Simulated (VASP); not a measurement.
# LuPd (Pm-3m) in VASP: a series of runs, part 3 of 3

VASP 6.6.1. Earlier steps stand in the parts before.

## (5) Single point, PBEsol

This run uses another cell than the first one, of 19.91 Å³/atom.

POSCAR reads:

```
LuPd
1.0
    3.4150000000      0.0000000000      0.0000000000
    0.0000000000      3.4150000000      0.0000000000
    0.0000000000      0.0000000000      3.4150000000
Lu Pd
1 1
Direct
    0.0000000000      0.0000000000      0.0000000000
    0.5000000000      0.5000000000      0.5000000000
```

INCAR.step1 reads:

```
  PREC = Accurate
  ENCUT = 520
  EDIFF = 1E-6
  ISMEAR = -1
  SIGMA = 0.05
  LREAL = F
  LASPH = T
  NELM = 60
  ALGO = Normal
  ISIF = 2
  LWAVE = F
  LCHARG = T
  LMAXMIX = 4
  GGA = PS
  NBANDS = 24
```

KPOINTS.step1 reads:

```
Automatic mesh
0
Gamma
  10 10 10
```

INCAR.step2 reads:

```
  PREC = Accurate
  ENCUT = 520
  EDIFF = 1E-6
  ISMEAR = -5
  SIGMA = 0.05
  LREAL = F
  LASPH = T
  NELM = 60
  ALGO = Normal
  ISIF = 2
  LWAVE = F
  LCHARG = F
  LMAXMIX = 4
  GGA = PS
  LORBIT = 11
  NBANDS = 24
  NEDOS = 1001
  ICHARG = 11
```

KPOINTS.step2 reads:

```
Automatic mesh
0
Gamma
  15 15 15
```

Potentials or basis: VASP PAW PBE potentials, release 64 (Lu, Pd).

Launch:

```sh
$ cat potpaw_PBE.64/Lu/POTCAR potpaw_PBE.64/Pd/POTCAR > POTCAR
$ cp INCAR.step1 INCAR
$ cp KPOINTS.step1 KPOINTS
$ mpirun -np 1 vasp_std > vasp.out
$ cp INCAR.step2 INCAR
$ cp KPOINTS.step2 KPOINTS
$ mpirun -np 1 vasp_std > vasp.out
```

OUTCAR:

```text
PREC = Accurate
   ENCUT = 520
   EDIFF = 1E-6
   ISMEAR = -5
   LREAL = F
   LASPH = T
   NELM = 60
   ISIF = 2
   GGA = PS
   LORBIT = 11
   ICHARG = 11

 ion  position               nearest neighbor table
   1  0.000  0.000  0.000-   2 2.96   2 2.96   2 2.96   2 2.96   2 2.96   2 2.96   2 2.96   2 2.96

   2  0.500  0.500  0.500-   1 2.96   1 2.96   1 2.96   1 2.96   1 2.96   1 2.96   1 2.96   1 2.96

  LATTYP: Found a simple cubic cell.
 ALAT       =     3.4150000000

  Lattice vectors:

 A1 = (   3.4150000000,   0.0000000000,   0.0000000000)
 A2 = (   0.0000000000,   3.4150000000,   0.0000000000)
 A3 = (   0.0000000000,   0.0000000000,   3.4150000000)

Analysis of symmetry for initial positions (statically):
=====================================================================
 Subroutine PRICEL returns:
 Original cell was already a primitive cell.

 Routine SETGRP: Setting up the symmetry group for a
 simple cubic supercell.

 Subroutine GETGRP returns: Found 48 space group operations
 (whereof 48 operations were pure point group operations)
 out of a pool of 48 trial point group operations.

[... 169 lines left out ...]
 Fermi energy:         5.7079429575

 k-point     1 :       0.0000    0.0000    0.0000
  band No.  band energies     occupation
      1     -50.5617      2.00000
      2     -21.1105      2.00000
      3     -21.1105      2.00000
      4     -21.1105      2.00000
      5      -1.4557      2.00000
      6       0.7430      2.00000
[... 637 lines left out ...]
     23      12.2118      0.00000
     24      15.1670      0.00000

 [... further k-points ...]

------------------------ aborting loop because EDIFF is reached ----------------------------------------

  FORCE on cell =-STRESS in cart. coord.  units (eV):
  Direction    XX          YY          ZZ          XY          YZ          ZX
  --------------------------------------------------------------------------------------
  -------------------------------------------------------------------------------------
  Total       -0.6764742     -0.6764742     -0.6764742      0.0000000      0.0000000      0.0000000
  in kB      -27.2138321    -27.2138321    -27.2138321      0.0000000      0.0000000      0.0000000
  external PRESSURE =     -27.2138321 kB  Pullay stress =       0.0000000 kB

 VOLUME and BASIS-vectors are now :
 -----------------------------------------------------------------------------
  energy-cutoff  :      520.00
  volume of cell :       39.83
      direct lattice vectors                 reciprocal lattice vectors
     3.415000000  0.000000000  0.000000000     0.292825769  0.000000000  0.000000000
     0.000000000  3.415000000  0.000000000     0.000000000  0.292825769  0.000000000
     0.000000000  0.000000000  3.415000000     0.000000000  0.000000000  0.292825769

 POSITION                                       TOTAL-FORCE (eV/Angst)
 -----------------------------------------------------------------------------------
      0.00000      0.00000      0.00000         0.000000      0.000000      0.000000
      1.70750      1.70750      1.70750         0.000000      0.000000      0.000000
 -----------------------------------------------------------------------------------
    total drift:                                0.000000      0.000000      0.000000

  FREE ENERGIE OF THE ION-ELECTRON SYSTEM (eV)
  ---------------------------------------------------
  free  energy   TOTEN  =       -12.7068376449 eV

  energy  without entropy=      -12.7068376449  energy(sigma->0) =      -12.70683764

 total charge

# of ion       s       p       d       f       tot
--------------------------------------------------
    1        2.327   6.091   0.793  13.995  23.206
    2        0.600   0.388   8.502   0.000   9.490
--------------------------------------------------
tot          2.928   6.479   9.295  13.995  32.696
```

OUTCAR.step1:

```text
PREC = Accurate
   ENCUT = 520
   EDIFF = 1E-6
   ISMEAR = -1
   LREAL = F
[... 871 lines left out ...]
      0.00000      0.00000      0.00000         0.000000      0.000000      0.000000
      1.70750      1.70750      1.70750         0.000000      0.000000      0.000000
 -----------------------------------------------------------------------------------
    total drift:                               -0.000000      0.000000      0.000000

  FREE ENERGIE OF THE ION-ELECTRON SYSTEM (eV)
  ---------------------------------------------------
  free  energy   TOTEN  =       -12.6978911765 eV

  energy  without entropy=      -12.6827416448  energy(sigma->0) =      -12.69031641
```

OSZICAR.step1:

```text
N       E                     dE             d eps       ncg     rms          rms(c)
DAV:   1     0.167024328341E+03    0.16702E+03   -0.14649E+04  3688   0.482E+03
DAV:   2    -0.145352883109E+01   -0.16848E+03   -0.16005E+03  3136   0.515E+02
DAV:   3    -0.128553047510E+02   -0.11402E+02   -0.11249E+02  3208   0.878E+01
DAV:   4    -0.132302992817E+02   -0.37499E+00   -0.37432E+00  3760   0.149E+01
DAV:   5    -0.132386116271E+02   -0.83123E-02   -0.83115E-02  3512   0.204E+00    0.688E+00
DAV:   6    -0.128889683222E+02    0.34964E+00   -0.23873E+00  3200   0.141E+01    0.297E+00
DAV:   7    -0.127335660307E+02    0.15540E+00   -0.37205E-01  4536   0.275E+01    0.176E+00
DAV:   8    -0.127008704319E+02    0.32696E-01   -0.78212E-02  3600   0.223E+00    0.500E-01
DAV:   9    -0.126976784022E+02    0.31920E-02   -0.12624E-02  4344   0.161E+00    0.163E-01
DAV:  10    -0.126980244127E+02   -0.34601E-03   -0.15860E-03  3856   0.482E-01    0.918E-02
DAV:  11    -0.126978911825E+02    0.13323E-03   -0.57594E-04  4064   0.293E-01    0.121E-02
DAV:  12    -0.126978912252E+02   -0.42728E-07   -0.20995E-05  3512   0.425E-02    0.502E-03
DAV:  13    -0.126978911765E+02    0.48754E-07   -0.60943E-07  2384   0.115E-02
   1 F= -.12697891E+02 E0= -.12690316E+02  d E =-.151495E-01
```

It took 2.7 min on 1 thread of Intel Xeon 8259CL, shared host; peak memory 0.25 GiB.

What came out:

- Valence electrons inside the program's atomic spheres: Lu 23.21; Pd 9.49

Levels at points of the mesh, in eV from the Fermi level:
```csv
k point,band 13,band 14,band 15,band 16,band 17,band 18,band 19,band 20,band 21,band 22
"(0.00, 0.00, 0.00)",-4.56,-4.56,-2.89,-2.89,-2.89,1.66,1.66,5.82,5.82,5.82
```

Caveat: the PAW data sets were made with another functional, which shifts forces and pressure a little; spin-orbit coupling is left out, which moves the levels of the heavy elements; tetrahedron occupations give inexact forces and stress in metals.

## (6) Overview

| task | cell | k mesh for the DOS | occupations for the DOS | gap on the mesh (eV) | pressure (GPa) |
| --- | --- | --- | --- | --- | --- |
| electric field gradients | a = 3.438 Å, 2 atoms | - | - | none | -3.9 |
| electric field gradients | a = 3.460 Å, 2 atoms | - | - | none | -5.6 |
| electric field gradients | a = 3.482 Å, 2 atoms | - | - | none | -7.2 |
| single point | a = 3.415 Å, 2 atoms | 15 × 15 × 15 | tetrahedron | - | - |

Alike in all rows: level PBEsol; potentials or basis VASP PAW PBE potentials, release 64 (Lu, Pd); no spin polarisation; k mesh 10 × 10 × 10; cutoff (eV) 520; smearing fermi-dirac 0.05 eV.

Caveats: the PAW data sets were made with another functional, which shifts forces and pressure a little; spin-orbit coupling is left out, which moves the levels of the heavy elements; the cell stands under tension (at least some runs); tetrahedron occupations give inexact forces and stress in metals (at least some runs).

Absolute energies hang on the potentials; compare differences alone.
